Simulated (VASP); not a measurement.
# Ti3Nb (Pm-3m) in VASP: notebook

The runs below take Ti3Nb through single point, with PBEsol.

Program: VASP 6.6.1. These are calculated values, not measurements. Logs are shortened: lines on timing, memory, paths and dates and some standing lists are left out, and cuts for length are marked.

### Step 1. The cell of the first run

Symmetry: Pm-3m, No. 221, cubic system. The conventional cell has a = 4.063 Å, b = 4.063 Å, c = 4.063 Å, α = 90.00°, β = 90.00°, γ = 90.00°. Ti (site symmetry 4/mmm) has 8 Ti at 2.87 Å and 4 Nb at 2.87 Å within 3.8 Å. Nb (site symmetry m-3m) has 12 Ti at 2.87 Å within 3.8 Å.

### Step 2. Single point, PBEsol

File INCAR:

```
PREC = Accurate ; ENCUT = 520
EDIFF = 1E-7 ; ISMEAR = 1
SIGMA = 0.1 ; LREAL = F
LASPH = T ; NELM = 100
ALGO = Normal ; ISIF = 2
LWAVE = F ; LCHARG = F
GGA = PS ; NBANDS = 32
```

File KPOINTS:

```
Automatic mesh
0
Gamma
  6 6 6
```

File POSCAR:

```
Ti3Nb
1.0
    4.0633612767      0.0000000000      0.0000000000
    0.0000000000      4.0633612767      0.0000000000
    0.0000000000      0.0000000000      4.0633612767
Ti Nb
3 1
Direct
    0.0000000000      0.5000000000      0.5000000000
    0.5000000000      0.0000000000      0.5000000000
    0.5000000000      0.5000000000      0.0000000000
    0.0000000000      0.0000000000      0.0000000000
```

Potentials or basis: VASP PAW PBE potentials, release 64 (Ti_sv, Nb_sv).

Run with:

```
cat potpaw_PBE.64/Ti_sv/POTCAR potpaw_PBE.64/Nb_sv/POTCAR > POTCAR
mpirun -np 1 vasp_std > vasp.out
```

OUTCAR:

```text
PREC = Accurate
   ENCUT = 520
   EDIFF = 1E-7
   ISMEAR = 1
   LREAL = F
   LASPH = T
   NELM = 100
   ISIF = 2
   GGA = PS

 ion  position               nearest neighbor table
   1  0.000  0.500  0.500-   2 2.87   3 2.87   4 2.87   3 2.87   4 2.87   2 2.87   4 2.87   4 2.87
                             2 2.87   3 2.87   3 2.87   2 2.87
   2  0.500  0.000  0.500-   1 2.87   3 2.87   4 2.87   3 2.87   4 2.87   1 2.87   3 2.87   3 2.87
                             1 2.87   4 2.87   4 2.87   1 2.87
   3  0.500  0.500  0.000-   1 2.87   2 2.87   4 2.87   1 2.87   2 2.87   2 2.87   4 2.87   2 2.87
                             1 2.87   4 2.87   1 2.87   4 2.87
   4  0.000  0.000  0.000-   1 2.87   2 2.87   3 2.87   1 2.87   2 2.87   1 2.87   3 2.87   1 2.87
                             2 2.87   3 2.87   2 2.87   3 2.87

  LATTYP: Found a simple cubic cell.
 ALAT       =     4.0633612767

  Lattice vectors:

 A1 = (   4.0633612767,   0.0000000000,   0.0000000000)
 A2 = (   0.0000000000,   4.0633612767,   0.0000000000)
 A3 = (   0.0000000000,   0.0000000000,   4.0633612767)

Analysis of symmetry for initial positions (statically):
=====================================================================
 Subroutine PRICEL returns:
 Original cell was already a primitive cell.

 Routine SETGRP: Setting up the symmetry group for a
 simple cubic supercell.

 Subroutine GETGRP returns: Found 48 space group operations
 (whereof 48 operations were pure point group operations)
 out of a pool of 48 trial point group operations.

The static configuration has the point symmetry O_h .

Analysis of symmetry for dynamics (positions and initial velocities):
=====================================================================
 Subroutine PRICEL returns:
 Original cell was already a primitive cell.

 Routine SETGRP: Setting up the symmetry group for a
 simple cubic supercell.

 Subroutine GETGRP returns: Found 48 space group operations
 (whereof 48 operations were pure point group operations)
 out of a pool of 48 trial point group operations.

The dynamic configuration has the point symmetry O_h .

 Subroutine INISYM returns: Found 48 space group operations
 (whereof 48 operations are pure point group operations),
 and found     1 'primitive' translations

----------------------------------------------------------------------------------------

                                     Primitive cell

  volume of cell :      67.0898

  direct lattice vectors                    reciprocal lattice vectors
     4.063361277  0.000000000  0.000000000     0.246101671  0.000000000  0.000000000
     0.000000000  4.063361277  0.000000000     0.000000000  0.246101671  0.000000000
     0.000000000  0.000000000  4.063361277     0.000000000  0.000000000  0.246101671

  length of vectors
     4.063361277  4.063361277  4.063361277     0.246101671  0.246101671  0.246101671

  position of ions in fractional coordinates (direct lattice)
     0.000000000  0.500000000  0.500000000
     0.500000000  0.000000000  0.500000000
     0.500000000  0.500000000  0.000000000
     0.000000000  0.000000000  0.000000000

  ion indices of the primitive-cell ions
   primitive index   ion index
                 1           1
                 2           2
                 3           3
                 4           4

----------------------------------------------------------------------------------------

 KPOINTS: Automatic mesh

Automatic generation of k-mesh.
 Grid dimensions read from file:
 generate k-points for:    6    6    6

 Generating k-lattice:

  Cartesian coordinates                     Fractional coordinates (reciprocal lattice)
     0.041016945  0.000000000  0.000000000     0.166666667  0.000000000  0.000000000
     0.000000000  0.041016945  0.000000000     0.000000000  0.166666667  0.000000000
     0.000000000  0.000000000  0.041016945     0.000000000  0.000000000  0.166666667

  Length of vectors
     0.041016945  0.041016945  0.041016945

  Shift w.r.t. Gamma in fractional coordinates (k-lattice)
     0.000000000  0.000000000  0.000000000

 Subroutine IBZKPT returns following result:
 ===========================================

 Found     20 irreducible k-points:

 Following reciprocal coordinates:
            Coordinates               Weight
  0.000000  0.000000  0.000000      1.000000
  0.166667  0.000000  0.000000      6.000000
  0.333333  0.000000  0.000000      6.000000
  0.500000  0.000000  0.000000      3.000000
  0.166667  0.166667  0.000000     12.000000
  0.333333  0.166667  0.000000     24.000000
[... 12 lines left out ...]
  0.500000  0.500000  0.333333      6.000000
  0.500000  0.500000  0.500000      1.000000
   k-points           NKPTS =     20   k-points in BZ     NKDIM =     20   number of bands    NBANDS=     32
   number of dos      NEDOS =    301   number of ions     NIONS =      4
   total plane-waves  NPLWV =  27000
   dimension x,y,z NGX =    30 NGY =   30 NGZ =   30
   dimension x,y,z NGXF=    60 NGYF=   60 NGZF=   60
   ions per type =               3   1
   NGX,Y,Z   is equivalent  to a cutoff of  12.27, 12.27, 12.27 a.u.
   NGXF,Y,Z  is equivalent  to a cutoff of  24.55, 24.55, 24.55 a.u.
 SYSTEM =  unknown system
   PREC   = accura    normal or accurate (medium, high low for compatibility)
   ISTART =      0    job   : 0-new  1-cont  2-samecut
   ICHARG =      2    charge: 1-file 2-atom 10-const
   ISPIN  =      1    spin polarized calculation?
   LNONCOLLINEAR =      F non collinear calculations
   LSORBIT =      F    spin-orbit coupling
   LASPH  =      T    aspherical Exc in radial PAW
   ENCUT  =  520.0 eV  38.22 Ry    6.18 a.u.   7.56  7.56  7.56*2*pi/ulx,y,z
   NELM   =    100;   NELMIN=  2; NELMDL= -5     # of ELM steps
   EDIFF  = 0.1E-06   stopping-criterion for ELM
   LREAL  =      F    real-space projection
   EDIFFG = 0.1E-05   stopping-criterion for IOM
   NSW    =      0    number of steps for IOM
   IBRION =     -1    ionic relax: 0-MD 1-quasi-New 2-CG
   NFREE  =      0    steps in history (QN), initial steepest desc. (CG)
   ISIF   =      2    stress and relaxation
   ISYM   =      2    0-nonsym 1-usesym 2-fastsym
   POTIM  = 0.5000    time-step for ionic-motion
   TEBEG  =    0.0;   TEEND  =   0.0 temperature during run
   PSTRESS=    0.0 pullay stress
   NELECT =      49.0000    total number of electrons
   NUPDOWN=      -1.0000    fix difference up-down
   EMIN   =  10.00;   EMAX   =-10.00  energy-range for DOS
   EFERMI =   0.00;   METHOD = LEGACY
   ISMEAR =     1;   SIGMA  =   0.10  broadening in eV -4-tet -1-fermi 0-gaus
   EFERMI_NEDOS =   21; number of points for ismear=-14 and -15
   IALGO  =     38    algorithm
   IMIX   =      4    mixing-type and parameters
     AMIX     =   0.40;   BMIX     =  1.00
     AMIX_MAG =   1.60;   BMIX_MAG =  1.00
  volume/ion in A,a.u.               =      16.77       113.19
  Fermi-wavevector in a.u.,A,eV,Ry     =   1.474308  2.786037 29.573388  2.173583
  Thomas-Fermi vector in A             =   2.589095
   LORBIT       =      0    0 simple, 1 ext, 2 COOP (PROOUT), +10 PAW based schemes
   GGA     = PS    functional components
   LHFCALC =     F    Hartree Fock is set to
   AEXX    =    0.0000 exact exchange contribution
   IVDW    =     0    specifies the selected vdW correction
   LEPSILON=     F    determine dielectric tensor
   LRPA    =     F    only Hartree local field effects (RPA)
 non-spin polarized calculation
 Methfessel and Paxton  Order N= 1 SIGMA  =   0.10
  energy-cutoff  :      520.00
  volume of cell :       67.09
 maximum number of plane-waves:      1856
   NGX = 15   NGY = 15   NGZ = 15

 number of electron      49.0000010 magnetization

 Free energy of the ion-electron system (eV)
  ---------------------------------------------------
  ext. energy  EPLUGINS =         0.00000000
  ---------------------------------------------------
  free energy    TOTEN  =       -35.63016699 eV

  energy without entropy =      -35.63091477  energy(sigma->0) =      -35.63041625

 E-fermi :   9.5032     XC(G=0): -12.1180

 val. band max:        9.4713115219   @ k =   0.3333   0.3333   0.1667
 cond. band min:       9.5210592574   @ k =   0.5000   0.5000   0.1667
 fundamental gap:      0.0497477355
 Fermi energy:         9.5032091330

 k-point     1 :       0.0000    0.0000    0.0000
  band No.  band energies     occupation
      1     -46.9801      2.00000
      2     -46.8308      2.00000
      3     -46.8308      2.00000
      4     -44.7506      2.00000
      5     -23.5528      2.00000
      6     -23.5528      2.00000
[... 24 lines left out ...]
     31      12.7260      0.00000
     32      13.1027      0.00000

 k-point     2 :       0.1667    0.0000    0.0000
  band No.  band energies     occupation
      1     -46.9707      2.00000
      2     -46.8393      2.00000
      3     -46.8307      2.00000
      4     -44.7517      2.00000
      5     -23.5285      2.00000
      6     -23.5285      2.00000
[... 24 lines left out ...]
     31      12.1498      0.00000
     32      12.8146      0.00000

 k-point     3 :       0.3333    0.0000    0.0000
  band No.  band energies     occupation
      1     -46.9464      2.00000
      2     -46.8618      2.00000
      3     -46.8304      2.00000
      4     -44.7537      2.00000
      5     -23.4673      2.00000
      6     -23.4673      2.00000
[... 24 lines left out ...]
     31      11.9821      0.00000
     32      12.3760      0.00000

 k-point     4 :       0.5000    0.0000    0.0000
  band No.  band energies     occupation
      1     -46.9267      2.00000
      2     -46.8806      2.00000
      3     -46.8303      2.00000
      4     -44.7547      2.00000
      5     -23.4209      2.00000
      6     -23.4209      2.00000
[... 24 lines left out ...]
     31      11.4940     -0.00000
     32      11.6115      0.00000

 k-point     5 :       0.1667    0.1667    0.0000
  band No.  band energies     occupation
      1     -46.9619      2.00000
      2     -46.8427      2.00000
      3     -46.8351      2.00000
      4     -44.7525      2.00000
      5     -23.5257      2.00000
      6     -23.5048      2.00000
[... 444 lines left out ...]
     31      10.6867     -0.00000
     32      10.7151     -0.00000

 k-point    18 :       0.5000    0.3333    0.3333
  band No.  band energies     occupation
      1     -46.8898      2.00000
      2     -46.8779      2.00000
      3     -46.8657      2.00000
      4     -44.7552      2.00000
      5     -23.6088      2.00000
      6     -23.5138      2.00000
[... 24 lines left out ...]
     31      10.4617     -0.00000
     32      10.5262     -0.00000

 k-point    19 :       0.5000    0.5000    0.3333
  band No.  band energies     occupation
      1     -46.8776      2.00000
      2     -46.8776      2.00000
      3     -46.8776      2.00000
      4     -44.7550      2.00000
      5     -23.6363      2.00000
      6     -23.5433      2.00000
[... 24 lines left out ...]
     31      10.2948     -0.00000
     32      10.3161     -0.00000

 k-point    20 :       0.5000    0.5000    0.5000
  band No.  band energies     occupation
      1     -46.8774      2.00000
      2     -46.8774      2.00000
      3     -46.8774      2.00000
      4     -44.7547      2.00000
      5     -23.6748      2.00000
      6     -23.5610      2.00000
[... 24 lines left out ...]
     31      10.5656     -0.00000
     32      10.5656     -0.00000

------------------------ aborting loop because EDIFF is reached ----------------------------------------

  FORCE on cell =-STRESS in cart. coord.  units (eV):
  Direction    XX          YY          ZZ          XY          YZ          ZX
  --------------------------------------------------------------------------------------
  -------------------------------------------------------------------------------------
  Total        0.4316606      0.4316606      0.4316606      0.0000000      0.0000000     -0.0000000
  in kB       10.3085278     10.3085278     10.3085278      0.0000000      0.0000000     -0.0000000
  external PRESSURE =      10.3085278 kB  Pullay stress =       0.0000000 kB

 VOLUME and BASIS-vectors are now :
 -----------------------------------------------------------------------------
  energy-cutoff  :      520.00
  volume of cell :       67.09
      direct lattice vectors                 reciprocal lattice vectors
     4.063361277  0.000000000  0.000000000     0.246101671  0.000000000  0.000000000
     0.000000000  4.063361277  0.000000000     0.000000000  0.246101671  0.000000000
     0.000000000  0.000000000  4.063361277     0.000000000  0.000000000  0.246101671

 POSITION                                       TOTAL-FORCE (eV/Angst)
 -----------------------------------------------------------------------------------
      0.00000      2.03168      2.03168         0.000000      0.000000      0.000000
      2.03168      0.00000      2.03168         0.000000      0.000000      0.000000
      2.03168      2.03168      0.00000         0.000000      0.000000      0.000000
      0.00000      0.00000      0.00000         0.000000      0.000000      0.000000
 -----------------------------------------------------------------------------------
    total drift:                                0.000000      0.000000     -0.000000

  FREE ENERGIE OF THE ION-ELECTRON SYSTEM (eV)
  ---------------------------------------------------
  free  energy   TOTEN  =       -35.6301669876 eV

  energy  without entropy=      -35.6309147686  energy(sigma->0) =      -35.63041625
```

Wall time 25 s (1 thread of Intel Xeon 6975P-C (Granite Rapids), shared host); peak memory 0.19 GiB.

Results:

```
Free energy : -35.6302 eV
Pressure    : 1.0 GPa
```

Caveat: the PAW data sets were made with another functional, which shifts forces and pressure a little.

### Step 3. Single point, PBEsol

This run uses another cell than the first one, of 17.30 Å³/atom, 1.032 times its volume.

File INCAR:

```
SYSTEM = Ti3Nb
  PREC = Accurate
  ENCUT = 520
  EDIFF = 1E-6
  ISMEAR = 1
  SIGMA = 0.1
  LREAL = .False.
  LASPH = .True.
  NELM = 100
  ALGO = Normal
  ISIF = 2
  LWAVE = .False.
  LCHARG = .True.
  GGA = PS
  LELF = .True.
  LVHAR = .True.
  NBANDS = 32
```

File KPOINTS:

```
Automatic mesh
0
Gamma
  6 6 6
  0 0 0
```

File POSCAR:

```
Ti3Nb
1.0
    4.1056910030      0.0000000000      0.0000000000
    0.0000000000      4.1056910030      0.0000000000
    0.0000000000      0.0000000000      4.1056910030
Ti Nb
3 1
Direct
    0.0000000000      0.5000000000      0.5000000000
    0.5000000000      0.0000000000      0.5000000000
    0.5000000000      0.5000000000      0.0000000000
    0.0000000000      0.0000000000      0.0000000000
```

Potentials or basis: VASP PAW PBE potentials, release 64 (Ti_sv, Nb_sv).

Run with:

```
cat potpaw_PBE.64/Ti_sv/POTCAR potpaw_PBE.64/Nb_sv/POTCAR > POTCAR
mpirun -np 1 vasp_std > vasp.out
```

Run time: 21 s. Hardware: 1 thread of Intel Xeon 6975P-C (Granite Rapids), shared host; peak memory 0.19 GiB.

The run converged. Its results:

* Free energy: -35.6177 eV
* Pressure: -3.0 GPa

Levels at points of the mesh, in eV from the Fermi level:
```csv
k point,band 22,band 23,band 24,band 25,band 26,band 27
"(0.00, 0.00, 0.00)",-2.28,-2.28,0.67,0.67,0.67,2.49
"(0.50, 0.00, 0.00)",-0.94,-0.94,-0.73,-0.36,-0.36,0.96
"(0.50, 0.50, 0.00)",-0.90,-0.66,-0.49,-0.34,-0.23,-0.16
"(0.50, 0.50, 0.50)",0.30,0.52,0.54,0.54,0.54,0.61
```

Caveat: the PAW data sets were made with another functional, which shifts forces and pressure a little.
